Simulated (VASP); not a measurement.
# KRb2AsF6 (Fm-3m) in VASP: single point with PBEsol

Aim: the single point of KRb2AsF6 with PBEsol.

All numbers are computed with VASP 6.6.1; they aren't measurements. Logs are shortened: lines on timing, memory, paths and dates and some standing lists are left out, and cuts for length are marked.

### Step 1. The cell of the first run

The structure is cubic, space group Fm-3m (No. 225). Conventional cell: a = 9.078 Å, b = 9.078 Å, c = 9.078 Å, α = 90.00°, β = 90.00°, γ = 90.00°. K (site symmetry m-3m) has 6 F at 2.49 Å within 3.3 Å. Rb (site symmetry -43m) has 12 F at 3.22 Å and 4 As at 3.93 Å and 4 K at 3.93 Å within 4.2 Å. Within 2.7 Å of As (site symmetry m-3m) lie 6 F at 2.05 Å. Within 2.7 Å of F (site symmetry 4mm) lie 1 As at 2.05 Å and 1 K at 2.49 Å.

### Step 2. Single point, PBEsol

Contents of INCAR:

```
SYSTEM = KRb2AsF6
ALGO     = Normal         ! electronic algorithm
EDIFF    = 1E-7           ! SCF threshold, eV
ENCUT    = 520            ! plane-wave cutoff, eV
GGA      = PS             ! functional
ISIF     = 2              ! what is computed and relaxed
ISMEAR   = 0              ! smearing method
LASPH    = .True.         ! aspherical terms in the spheres
LCHARG   = .True.         ! write CHGCAR
LELF     = .True.         ! ELF
LREAL    = .False.        ! projectors in reciprocal space
LVHAR    = .True.       
LWAVE    = .False.        ! write WAVECAR
NBANDS   = 48             ! bands
NELM     = 60             ! most SCF steps
PREC     = Accurate       ! precision mode
SIGMA    = 0.05           ! smearing width, eV
```

Contents of KPOINTS:

```
k-points
0
Gamma
  4 4 4
  0 0 0
```

Contents of POSCAR:

```
KRb2AsF6
1.0
    0.0000000000      4.5391449497      4.5391449497
    4.5391449497      0.0000000000      4.5391449497
    4.5391449497      4.5391449497      0.0000000000
K Rb As F
1 2 1 6
Direct
    0.5000000000      0.5000000000      0.5000000000
    0.7500000000      0.7500000000      0.7500000000
    0.2500000000      0.2500000000      0.2500000000
    0.0000000000      0.0000000000      0.0000000000
    0.7744097056      0.2255902944      0.2255902944
    0.2255902944      0.2255902944      0.7744097056
    0.2255902944      0.7744097056      0.7744097056
    0.2255902944      0.7744097056      0.2255902944
    0.7744097056      0.2255902944      0.7744097056
    0.7744097056      0.7744097056      0.2255902944
```

Potentials or basis: VASP PAW PBE potentials, release 64 (K_sv, Rb_sv, As, F).

Started as:

```bash
$ cat potpaw_PBE.64/K_sv/POTCAR potpaw_PBE.64/Rb_sv/POTCAR potpaw_PBE.64/As/POTCAR potpaw_PBE.64/F/POTCAR > POTCAR
$ mpirun -np 1 vasp_std > vasp.out
```

OUTCAR:

```text
SYSTEM = KRb2AsF6
   EDIFF = 1E-7
   ENCUT = 520
   GGA = PS
   ISIF = 2
   ISMEAR = 0
   LASPH = .True.
   LREAL = .False.
   NELM = 60
   PREC = Accurate

 ion  position               nearest neighbor table
   1  0.500  0.500  0.500-   5 2.49   6 2.49   7 2.49   8 2.49   9 2.49  10 2.49   2 3.93   3 3.93
                             3 3.93   3 3.93   3 3.93   2 3.93   2 3.93   2 3.93
   2  0.750  0.750  0.750-   7 3.22   9 3.22  10 3.22   5 3.22   8 3.22  10 3.22   5 3.22   6 3.22
                             9 3.22   6 3.22   7 3.22   8 3.22   1 3.93   4 3.93   1 3.93   1 3.93
   3  0.250  0.250  0.250-   5 3.22   9 3.22  10 3.22   7 3.22   8 3.22  10 3.22   6 3.22   7 3.22
                             9 3.22   5 3.22   6 3.22   8 3.22   4 3.93   1 3.93   4 3.93   4 3.93
   4  0.000  0.000  0.000-   5 2.05   6 2.05   7 2.05   8 2.05   9 2.05  10 2.05   2 3.93   3 3.93
                             2 3.93   2 3.93   2 3.93   3 3.93   3 3.93   3 3.93
   5  0.774  0.226  0.226-   4 2.05   1 2.49   2 3.22   3 3.22   2 3.22   3 3.22
   6  0.226  0.226  0.774-   4 2.05   1 2.49   2 3.22   3 3.22   2 3.22   3 3.22
   7  0.226  0.774  0.774-   4 2.05   1 2.49   2 3.22   2 3.22   3 3.22   3 3.22
   8  0.226  0.774  0.226-   4 2.05   1 2.49   2 3.22   3 3.22   2 3.22   3 3.22
   9  0.774  0.226  0.774-   4 2.05   1 2.49   2 3.22   2 3.22   3 3.22   3 3.22
  10  0.774  0.774  0.226-   4 2.05   1 2.49   2 3.22   2 3.22   3 3.22   3 3.22

  LATTYP: Found a face centered cubic cell.
 ALAT       =     9.0782898994

  Lattice vectors:

 A1 = (   0.0000000000,   4.5391449497,   4.5391449497)
 A2 = (   4.5391449497,   0.0000000000,   4.5391449497)
 A3 = (   4.5391449497,   4.5391449497,   0.0000000000)

Analysis of symmetry for initial positions (statically):
=====================================================================
 Subroutine PRICEL returns:
 Original cell was already a primitive cell.

 Routine SETGRP: Setting up the symmetry group for a
 face centered cubic supercell.

 Subroutine GETGRP returns: Found 48 space group operations
 (whereof 48 operations were pure point group operations)
 out of a pool of 48 trial point group operations.

The static configuration has the point symmetry O_h .

Analysis of symmetry for dynamics (positions and initial velocities):
=====================================================================
 Subroutine PRICEL returns:
 Original cell was already a primitive cell.

 Routine SETGRP: Setting up the symmetry group for a
 face centered cubic supercell.

 Subroutine GETGRP returns: Found 48 space group operations
 (whereof 48 operations were pure point group operations)
 out of a pool of 48 trial point group operations.

The dynamic configuration has the point symmetry O_h .

 Subroutine INISYM returns: Found 48 space group operations
 (whereof 48 operations are pure point group operations),
 and found     1 'primitive' translations

----------------------------------------------------------------------------------------

                                     Primitive cell

  volume of cell :     187.0476

  direct lattice vectors                    reciprocal lattice vectors
     0.000000000  4.539144950  4.539144950    -0.110152904  0.110152904  0.110152904
     4.539144950  0.000000000  4.539144950     0.110152904 -0.110152904  0.110152904
     4.539144950  4.539144950  0.000000000     0.110152904  0.110152904 -0.110152904

  length of vectors
     6.419320349  6.419320349  6.419320349     0.190790427  0.190790427  0.190790427

  position of ions in fractional coordinates (direct lattice)
     0.500000000  0.500000000  0.500000000
     0.750000000  0.750000000  0.750000000
     0.250000000  0.250000000  0.250000000
     0.000000000  0.000000000  0.000000000
     0.774409706  0.225590294  0.225590294
     0.225590294  0.225590294  0.774409706
     0.225590294  0.774409706  0.774409706
     0.225590294  0.774409706  0.225590294
     0.774409706  0.225590294  0.774409706
     0.774409706  0.774409706  0.225590294

  ion indices of the primitive-cell ions
   primitive index   ion index
                 1           1
                 2           2
                 3           3
                 4           4
                 5           5
                 6           6
                 7           7
                 8           8
                 9           9
                10          10

----------------------------------------------------------------------------------------

 KPOINTS: k-points

Automatic generation of k-mesh.
 Grid dimensions read from file:
 generate k-points for:    4    4    4

 Generating k-lattice:

  Cartesian coordinates                     Fractional coordinates (reciprocal lattice)
    -0.027538226  0.027538226  0.027538226     0.250000000  0.000000000  0.000000000
     0.027538226 -0.027538226  0.027538226     0.000000000  0.250000000  0.000000000
     0.027538226  0.027538226 -0.027538226     0.000000000  0.000000000  0.250000000

  Length of vectors
     0.047697607  0.047697607  0.047697607

  Shift w.r.t. Gamma in fractional coordinates (k-lattice)
     0.000000000  0.000000000  0.000000000

 Subroutine IBZKPT returns following result:
 ===========================================

 Found      8 irreducible k-points:

 Following reciprocal coordinates:
            Coordinates               Weight
  0.000000  0.000000  0.000000      1.000000
  0.250000  0.000000  0.000000      8.000000
  0.500000  0.000000  0.000000      4.000000
  0.250000  0.250000  0.000000      6.000000
  0.500000  0.250000  0.000000     24.000000
 -0.250000  0.250000  0.000000     12.000000
  0.500000  0.500000  0.000000      3.000000
 -0.250000  0.500000  0.250000      6.000000
   k-points           NKPTS =      8   k-points in BZ     NKDIM =      8   number of bands    NBANDS=     48
   number of dos      NEDOS =    301   number of ions     NIONS =     10
   total plane-waves  NPLWV = 110592
   dimension x,y,z NGX =    48 NGY =   48 NGZ =   48
   dimension x,y,z NGXF=    96 NGYF=   96 NGZF=   96
   ions per type =               1   2   1   6
   NGX,Y,Z   is equivalent  to a cutoff of  12.43, 12.43, 12.43 a.u.
   NGXF,Y,Z  is equivalent  to a cutoff of  24.86, 24.86, 24.86 a.u.
 SYSTEM =  KRb2AsF6
   PREC   = accura    normal or accurate (medium, high low for compatibility)
   ISTART =      0    job   : 0-new  1-cont  2-samecut
   ICHARG =      2    charge: 1-file 2-atom 10-const
   ISPIN  =      1    spin polarized calculation?
   LNONCOLLINEAR =      F non collinear calculations
   LSORBIT =      F    spin-orbit coupling
   LASPH  =      T    aspherical Exc in radial PAW
   ENCUT  =  520.0 eV  38.22 Ry    6.18 a.u.  11.94 11.94 11.94*2*pi/ulx,y,z
   NELM   =     60;   NELMIN=  2; NELMDL= -5     # of ELM steps
   EDIFF  = 0.1E-06   stopping-criterion for ELM
   LREAL  =      F    real-space projection
   EDIFFG = 0.1E-05   stopping-criterion for IOM
   NSW    =      0    number of steps for IOM
   IBRION =     -1    ionic relax: 0-MD 1-quasi-New 2-CG
   NFREE  =      0    steps in history (QN), initial steepest desc. (CG)
   ISIF   =      2    stress and relaxation
   ISYM   =      2    0-nonsym 1-usesym 2-fastsym
   POTIM  = 0.5000    time-step for ionic-motion
   TEBEG  =    0.0;   TEEND  =   0.0 temperature during run
   PSTRESS=    0.0 pullay stress
   NELECT =      74.0000    total number of electrons
   NUPDOWN=      -1.0000    fix difference up-down
   EMIN   =  10.00;   EMAX   =-10.00  energy-range for DOS
   EFERMI =   0.00;   METHOD = LEGACY
   ISMEAR =     0;   SIGMA  =   0.05  broadening in eV -4-tet -1-fermi 0-gaus
   EFERMI_NEDOS =   21; number of points for ismear=-14 and -15
   IALGO  =     38    algorithm
   IMIX   =      4    mixing-type and parameters
     AMIX     =   0.40;   BMIX     =  1.00
     AMIX_MAG =   1.60;   BMIX_MAG =  1.00
  volume/ion in A,a.u.               =      18.70       126.23
  Fermi-wavevector in a.u.,A,eV,Ry     =   1.201807  2.271086 19.651436  1.444340
  Thomas-Fermi vector in A             =   2.337606
   LORBIT       =      0    0 simple, 1 ext, 2 COOP (PROOUT), +10 PAW based schemes
   GGA     = PS    functional components
   LHFCALC =     F    Hartree Fock is set to
   AEXX    =    0.0000 exact exchange contribution
   IVDW    =     0    specifies the selected vdW correction
   LEPSILON=     F    determine dielectric tensor
   LRPA    =     F    only Hartree local field effects (RPA)
 non-spin polarized calculation
 Gauss-broadening in eV      SIGMA  =   0.05
  energy-cutoff  :      520.00
  volume of cell :      187.05
 maximum number of plane-waves:      5084
   NGX = 23   NGY = 23   NGZ = 23

 number of electron      73.9999986 magnetization

 Free energy of the ion-electron system (eV)
  ---------------------------------------------------
  ext. energy  EPLUGINS =         0.00000000
  ---------------------------------------------------
  free energy    TOTEN  =       -45.22549846 eV

  energy without entropy =      -45.22549846  energy(sigma->0) =      -45.22549846

 E-fermi :   0.1612     XC(G=0):  -8.6762

 val. band max:       -0.1358790890   @ k =   0.5000   0.0000   0.0000
 cond. band min:       4.3536466804   @ k =   0.2500   0.0000   0.0000
 fundamental gap:      4.4895257694
 Fermi energy:         0.1611710287

 k-point     1 :       0.0000    0.0000    0.0000
  band No.  band energies     occupation
      1     -27.6679      2.00000
      2     -25.6125      2.00000
      3     -25.5859      2.00000
      4     -22.4297      2.00000
      5     -22.0236      2.00000
      6     -22.0236      2.00000
[... 40 lines left out ...]
     47       8.2391      0.00000
     48       8.2391      0.00000
[... 355 lines left out ...]
     47       7.9884      0.00000
     48       8.3574      0.00000

------------------------ aborting loop because EDIFF is reached ----------------------------------------

  FORCE on cell =-STRESS in cart. coord.  units (eV):
  Direction    XX          YY          ZZ          XY          YZ          ZX
  --------------------------------------------------------------------------------------
  -------------------------------------------------------------------------------------
  Total       -0.0399098     -0.0399098     -0.0399098      0.0000000      0.0000000     -0.0000000
  in kB       -0.3418522     -0.3418522     -0.3418522      0.0000000      0.0000000     -0.0000000
  external PRESSURE =      -0.3418522 kB  Pullay stress =       0.0000000 kB

 VOLUME and BASIS-vectors are now :
 -----------------------------------------------------------------------------
  energy-cutoff  :      520.00
  volume of cell :      187.05
      direct lattice vectors                 reciprocal lattice vectors
     0.000000000  4.539144950  4.539144950    -0.110152904  0.110152904  0.110152904
     4.539144950  0.000000000  4.539144950     0.110152904 -0.110152904  0.110152904
     4.539144950  4.539144950  0.000000000     0.110152904  0.110152904 -0.110152904

 POSITION                                       TOTAL-FORCE (eV/Angst)
 -----------------------------------------------------------------------------------
      4.53914      4.53914      4.53914         0.000000      0.000000      0.000000
      6.80872      6.80872      6.80872         0.000000     -0.000000     -0.000000
      2.26957      2.26957      2.26957         0.000000      0.000000      0.000000
      0.00000      0.00000      0.00000         0.000000      0.000000      0.000000
      2.04797      4.53914      4.53914         0.004351      0.000000      0.000000
      4.53914      4.53914      2.04797         0.000000      0.000000      0.004351
      7.03032      4.53914      4.53914        -0.004351      0.000000      0.000000
      4.53914      2.04797      4.53914         0.000000      0.004351      0.000000
      4.53914      7.03032      4.53914         0.000000     -0.004351      0.000000
      4.53914      4.53914      7.03032         0.000000      0.000000     -0.004351
 -----------------------------------------------------------------------------------
    total drift:                               -0.000000     -0.000000     -0.000000

  FREE ENERGIE OF THE ION-ELECTRON SYSTEM (eV)
  ---------------------------------------------------
  free  energy   TOTEN  =       -45.2254984581 eV

  energy  without entropy=      -45.2254984581  energy(sigma->0) =      -45.22549846
```

Run time: 86 s. Hardware: 1 thread of Intel Xeon Platinum 8259CL at 2.50GHz (Skylake/Cascade Lake), shared host; peak memory 0.36 GiB.

Results:

| Item | Value |
| --- | --- |
| Free energy | -45.2255 eV |
| Pressure | 0.0 GPa |
| Largest force | 0.004 eV/Å |
| Band gap on the k mesh | 4.49 eV |

Forces in eV/Å, atoms in the order of the input:
```
K    0.000  0.000  0.000
Rb   0.000  0.000  0.000
Rb   0.000  0.000  0.000
As   0.000  0.000  0.000
F    0.004  0.000  0.000
F    0.000  0.000  0.004
F   -0.004  0.000  0.000
F    0.000  0.004  0.000
F    0.000 -0.004  0.000
F    0.000  0.000 -0.004
```

Caveat: the PAW data sets were made with another functional, which shifts forces and pressure a little.
